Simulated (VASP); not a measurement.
# Ca2GeN2 in VASP: further runs

Ca2GeN2 is run at these levels: PBE; tasks: single point.

Everything below comes from runs of VASP 6.6.1. Logs are shortened: lines on timing, memory, paths and dates and some standing lists are left out, and cuts for length are marked.

### Step 1. The cell of the first run

Symmetry: I4/mmm, No. 139, tetragonal system. The conventional cell has a = 4.453 Å, b = 4.453 Å, c = 9.248 Å, α = 90.00°, β = 90.00°, γ = 90.00°. Within 3.1 Å of Ca (site symmetry 4mm) lie 4 N at 2.33 Å and 1 Ge at 3.01 Å. Within 4.0 Å of Ge (site symmetry 4/mmm) lie 10 Ca at 3.01 to 3.54 Å and 8 N at 3.21 Å. N (site symmetry -4m2) has 4 Ca at 2.33 Å and 4 N at 3.15 Å and 4 Ge at 3.21 Å within 3.3 Å.

The cell was generated, and may not be a known phase.

### Step 2. Single point, PBE

Contents of INCAR:

```
SYSTEM = Ca2GeN2
PREC = Accurate
ENCUT = 600
EDIFF = 1E-6
ISMEAR = 0
SIGMA = 0.15
LREAL = .FALSE.
LASPH = .TRUE.
NELM = 120
ALGO = Normal
ISIF = 2
LWAVE = .FALSE.
LCHARG = .FALSE.
GGA = PE
NBANDS = 30
GGA_COMPAT = .FALSE.
```

Contents of KPOINTS:

```
Automatic mesh
0
G
  4 4 4
  0 0 0
```

Contents of POSCAR:

```
Ca2GeN2
1.0
   -2.2263404332      2.2263404332      4.6242001166
    2.2263404332     -2.2263404332      4.6242001166
    2.2263404332      2.2263404332     -4.6242001166
Ca Ge N
2 1 2
Direct
    0.6744293537      0.6744293537      0.0000000000
    0.3255706463      0.3255706463      0.0000000000
    0.0000000000      0.0000000000      0.0000000000
    0.2500000000      0.7500000000      0.5000000000
    0.7500000000      0.2500000000      0.5000000000
```

Potentials or basis: VASP PAW PBE potentials, release 64 (Ca_sv, Ge_d, N).

The run is started by

```console
> cat potpaw_PBE.64/Ca_sv/POTCAR potpaw_PBE.64/Ge_d/POTCAR potpaw_PBE.64/N/POTCAR > POTCAR
> mpirun -np 1 vasp_std > vasp.out
```

OUTCAR:

```text
SYSTEM = Ca2GeN2
   PREC = Accurate
   ENCUT = 600
   EDIFF = 1E-6
   ISMEAR = 0
   LREAL = .FALSE.
   LASPH = .TRUE.
   NELM = 120
   ISIF = 2
   GGA = PE

 ion  position               nearest neighbor table
   1  0.674  0.674  0.000-   4 2.33   5 2.33   4 2.33   5 2.33   3 3.01
   2  0.326  0.326  0.000-   4 2.33   5 2.33   4 2.33   5 2.33   3 3.01
   3  0.000  0.000  0.000-   1 3.01   2 3.01
   4  0.250  0.750  0.500-   2 2.33   1 2.33   2 2.33   1 2.33
   5  0.750  0.250  0.500-   2 2.33   1 2.33   2 2.33   1 2.33

  LATTYP: Found a body centered tetragonal cell.
 ALAT       =     4.4526808664
 C/A-ratio  =     2.0770408908

  Lattice vectors:

 A1 = (  -2.2263404332,   2.2263404332,   4.6242001166)
 A2 = (   2.2263404332,  -2.2263404332,   4.6242001166)
 A3 = (   2.2263404332,   2.2263404332,  -4.6242001166)

Analysis of symmetry for initial positions (statically):
=====================================================================
 Subroutine PRICEL returns:
 Original cell was already a primitive cell.

 Routine SETGRP: Setting up the symmetry group for a
 body centered tetragonal supercell.

 Subroutine GETGRP returns: Found 16 space group operations
 (whereof 16 operations were pure point group operations)
 out of a pool of 16 trial point group operations.

The static configuration has the point symmetry D_4h.

Analysis of symmetry for dynamics (positions and initial velocities):
=====================================================================
 Subroutine PRICEL returns:
 Original cell was already a primitive cell.

 Routine SETGRP: Setting up the symmetry group for a
 body centered tetragonal supercell.

 Subroutine GETGRP returns: Found 16 space group operations
 (whereof 16 operations were pure point group operations)
 out of a pool of 16 trial point group operations.

The dynamic configuration has the point symmetry D_4h.

 Subroutine INISYM returns: Found 16 space group operations
 (whereof 16 operations are pure point group operations),
 and found     1 'primitive' translations

----------------------------------------------------------------------------------------

                                     Primitive cell

  volume of cell :      91.6811

[... 80 lines left out ...]
   ENCUT  =  600.0 eV  44.10 Ry    6.64 a.u.  11.17 11.17 11.17*2*pi/ulx,y,z
   NELM   =    120;   NELMIN=  2; NELMDL= -5     # of ELM steps
   EDIFF  = 0.1E-05   stopping-criterion for ELM
   LREAL  =      F    real-space projection
   EDIFFG = 0.1E-04   stopping-criterion for IOM
   NSW    =      0    number of steps for IOM
   IBRION =     -1    ionic relax: 0-MD 1-quasi-New 2-CG
   NFREE  =      0    steps in history (QN), initial steepest desc. (CG)
   ISIF   =      2    stress and relaxation
   ISYM   =      2    0-nonsym 1-usesym 2-fastsym
   POTIM  = 0.5000    time-step for ionic-motion
   TEBEG  =    0.0;   TEEND  =   0.0 temperature during run
   PSTRESS=    0.0 pullay stress
   NELECT =      44.0000    total number of electrons
   NUPDOWN=      -1.0000    fix difference up-down
   EMIN   =  10.00;   EMAX   =-10.00  energy-range for DOS
   EFERMI =   0.00;   METHOD = LEGACY
   ISMEAR =     0;   SIGMA  =   0.15  broadening in eV -4-tet -1-fermi 0-gaus
   EFERMI_NEDOS =   21; number of points for ismear=-14 and -15
   IALGO  =     38    algorithm
   IMIX   =      4    mixing-type and parameters
     AMIX     =   0.40;   BMIX     =  1.00
     AMIX_MAG =   1.60;   BMIX_MAG =  1.00
  volume/ion in A,a.u.               =      18.34       123.74
  Fermi-wavevector in a.u.,A,eV,Ry     =   1.281738  2.422133 22.352350  1.642851
  Thomas-Fermi vector in A             =   2.414090
   LORBIT       =      0    0 simple, 1 ext, 2 COOP (PROOUT), +10 PAW based schemes
   GGA     = PE    functional components
   LHFCALC =     F    Hartree Fock is set to
   AEXX    =    0.0000 exact exchange contribution
   IVDW    =     0    specifies the selected vdW correction
   LEPSILON=     F    determine dielectric tensor
   LRPA    =     F    only Hartree local field effects (RPA)
 non-spin polarized calculation
 Gauss-broadening in eV      SIGMA  =   0.15
  energy-cutoff  :      600.00
  volume of cell :       91.68
 maximum number of plane-waves:      3080
 NGX is ok and might be reduce to    48
   NGX = 23   NGY = 23   NGZ = 23

 number of electron      43.9999995 magnetization

 Free energy of the ion-electron system (eV)
  ---------------------------------------------------
  ext. energy  EPLUGINS =         0.00000000
  ---------------------------------------------------
  free energy    TOTEN  =       -23.66105318 eV

  energy without entropy =      -23.61443493  energy(sigma->0) =      -23.63774405

 E-fermi :   3.1354     XC(G=0):  -9.8095

 val. band max:        2.8855195821   @ k =  -0.2500  -0.2500   0.2500
 cond. band min:       3.1407453269   @ k =  -0.2500   0.2500   0.0000
 fundamental gap:      0.2552257447
 Fermi energy:         3.1354311323

 k-point     1 :       0.0000    0.0000    0.0000
  band No.  band energies     occupation
      1     -35.7299      2.00000
      2     -35.6401      2.00000
      3     -21.9486      2.00000
      4     -21.9242      2.00000
      5     -21.9242      2.00000
      6     -21.9098      2.00000
[... 418 lines left out ...]
     29       9.3199      0.00000
     30       9.3381      0.00000

------------------------ aborting loop because EDIFF is reached ----------------------------------------

  FORCE on cell =-STRESS in cart. coord.  units (eV):
  Direction    XX          YY          ZZ          XY          YZ          ZX
  --------------------------------------------------------------------------------------
  -------------------------------------------------------------------------------------
  Total        0.4954002      0.4954002      0.0867833      0.0000000      0.0000000      0.0000000
  in kB        8.6573900      8.6573900      1.5165852      0.0000000      0.0000000      0.0000000
  external PRESSURE =       6.2771217 kB  Pullay stress =       0.0000000 kB

 VOLUME and BASIS-vectors are now :
 -----------------------------------------------------------------------------
  energy-cutoff  :      600.00
  volume of cell :       91.68
      direct lattice vectors                 reciprocal lattice vectors
    -2.226340433  2.226340433  4.624200117     0.000000000  0.224583802  0.108126808
     2.226340433 -2.226340433  4.624200117     0.224583802  0.000000000  0.108126808
     2.226340433  2.226340433 -4.624200117     0.224583802  0.224583802  0.000000000

 POSITION                                       TOTAL-FORCE (eV/Angst)
 -----------------------------------------------------------------------------------
      0.00000      0.00000      6.23739         0.000000      0.000000     -0.026272
      0.00000      0.00000      3.01101        -0.000000     -0.000000      0.026272
      0.00000      0.00000      0.00000         0.000000      0.000000      0.000000
      2.22634      0.00000      2.31210         0.000000      0.000000      0.000000
      0.00000      2.22634      2.31210         0.000000      0.000000      0.000000
 -----------------------------------------------------------------------------------
    total drift:                               -0.000000     -0.000000      0.000000

  FREE ENERGIE OF THE ION-ELECTRON SYSTEM (eV)
  ---------------------------------------------------
  free  energy   TOTEN  =       -23.6610531770 eV

  energy  without entropy=      -23.6144349270  energy(sigma->0) =      -23.63774405
```

OSZICAR:

```text
N       E                     dE             d eps       ncg     rms          rms(c)
DAV:   1     0.494890330031E+03    0.49489E+03   -0.23433E+04   930   0.270E+03
DAV:   2     0.467575011561E+02   -0.44813E+03   -0.43141E+03   798   0.764E+02
DAV:   3    -0.290919261463E+02   -0.75849E+02   -0.73893E+02  1224   0.177E+02
DAV:   4    -0.332638852594E+02   -0.41720E+01   -0.41594E+01  1096   0.476E+01
DAV:   5    -0.334917929477E+02   -0.22791E+00   -0.22780E+00  1290   0.910E+00    0.158E+01
DAV:   6    -0.274213227125E+02    0.60705E+01   -0.10905E+02  1026   0.364E+01    0.138E+01
DAV:   7    -0.240432962105E+02    0.33780E+01   -0.25992E+01   942   0.164E+01    0.391E+00
DAV:   8    -0.238289981394E+02    0.21430E+00   -0.12993E+00  1008   0.488E+00    0.259E+00
DAV:   9    -0.237143125271E+02    0.11469E+00   -0.15531E+00  1016   0.340E+00    0.176E+00
DAV:  10    -0.236680959112E+02    0.46217E-01   -0.17267E-01  1046   0.171E+00    0.599E-01
DAV:  11    -0.236631272343E+02    0.49687E-02   -0.21503E-02  1044   0.106E+00    0.326E-01
DAV:  12    -0.236618448655E+02    0.12824E-02   -0.27503E-02  1222   0.397E-01    0.238E-01
DAV:  13    -0.236610545577E+02    0.79031E-03   -0.33312E-03  1002   0.287E-01    0.588E-02
DAV:  14    -0.236610738352E+02   -0.19278E-04   -0.17395E-04  1136   0.639E-02    0.274E-02
DAV:  15    -0.236610526995E+02    0.21136E-04   -0.10703E-04  1024   0.324E-02    0.505E-03
DAV:  16    -0.236610537361E+02   -0.10366E-05   -0.39823E-06   836   0.122E-02    0.722E-03
DAV:  17    -0.236610531770E+02    0.55903E-06   -0.12735E-06   594   0.706E-03
   1 F= -.23661053E+02 E0= -.23637744E+02  d E =-.466183E-01
```

Wall time 1.8 min (1 thread of Intel Xeon 8481C, shared host); peak memory 0.34 GiB.

What came out:

- Free energy: -23.6611 eV
- Pressure: 0.6 GPa
- Largest force: 0.026 eV/Å
- Band gap on the k mesh: zero (bands 22 and 23 overlap by 0.75 eV)

Forces on the atoms (eV/Å):
```
Ca   0.000  0.000 -0.026
Ca   0.000  0.000  0.026
Ge   0.000  0.000  0.000
N    0.000  0.000  0.000
N    0.000  0.000  0.000
```

Caveat: the k points lie up to 0.39 Å⁻¹ apart, too coarse for converged energies and pressures of a metal.

### Step 3. Single point, PBE

This run uses another cell than the first one, of 19.34 Å³/atom.

Contents of INCAR:

```
SYSTEM = Ca2GeN2
ALGO = Normal
EDIFF = 1E-6
ENCUT = 600
GGA = PE
GGA_COMPAT = .FALSE.
ISIF = 2
ISMEAR = 0
LASPH = .TRUE.
LCHARG = .TRUE.
LELF = .TRUE.
LREAL = .FALSE.
LVHAR = .TRUE.
LWAVE = .FALSE.
NBANDS = 30
NELM = 120
PREC = Accurate
SIGMA = 0.15
```

Contents of KPOINTS:

```
k-points
0
G
  3 3 3
  0 0 0
```

Contents of POSCAR:

```
Ca2GeN2
1.0
   -2.3262631271      2.3262631271      4.4683232426
    2.3262631271     -2.3262631271      4.4683232426
    2.3262631271      2.3262631271     -4.4683232426
Ca Ge N
2 1 2
Direct
    0.7184000659      0.2184000659      0.5000000000
    0.2184000659      0.7184000659      0.5000000000
   -0.0314535399     -0.0314535399      0.0000000000
    0.9684024891      0.4684024891      0.5000000000
    0.4684024891      0.9684024891      0.5000000000
```

Potentials or basis: VASP PAW PBE potentials, release 64 (Ca_sv, Ge_d, N).

The run is started by

```console
> cat potpaw_PBE.64/Ca_sv/POTCAR potpaw_PBE.64/Ge_d/POTCAR potpaw_PBE.64/N/POTCAR > POTCAR
> mpirun -np 1 vasp_std > vasp.out
```

Run time: 40 s. Hardware: 1 thread of Intel Xeon 8481C, shared host; peak memory 0.32 GiB.

The run converged. Its results:

- Free energy: -22.4529 eV
- Pressure: 0.3 GPa
- Band gap on the k mesh: zero (bands 22 and 23 overlap by 0.43 eV)

Forces on the atoms (eV/Å):
```
Ca   0.000  0.000  0.001
Ca   0.000  0.000  0.001
Ge   0.000  0.000 -0.003
N    0.000  0.000  0.000
N    0.000  0.000  0.000
```

Stress tensor (GPa, compression positive):
```
-0.06  0.00  0.00
 0.00 -0.06  0.00
 0.00  0.00  1.15
```

Levels at points of the mesh, in eV from the Fermi level:
| k point | band 20 | band 21 | band 22 | band 23 | band 24 | band 25 |
| --- | --- | --- | --- | --- | --- | --- |
| (0.00, 0.00, 0.00) | -1.86 | -0.21 | -0.21 | 0.16 | 0.22 | 2.17 |

Caveat: the k points lie up to 0.51 Å⁻¹ apart.

The gap in the log of VASP goes by the Fermi energy; the results here count the filled bands.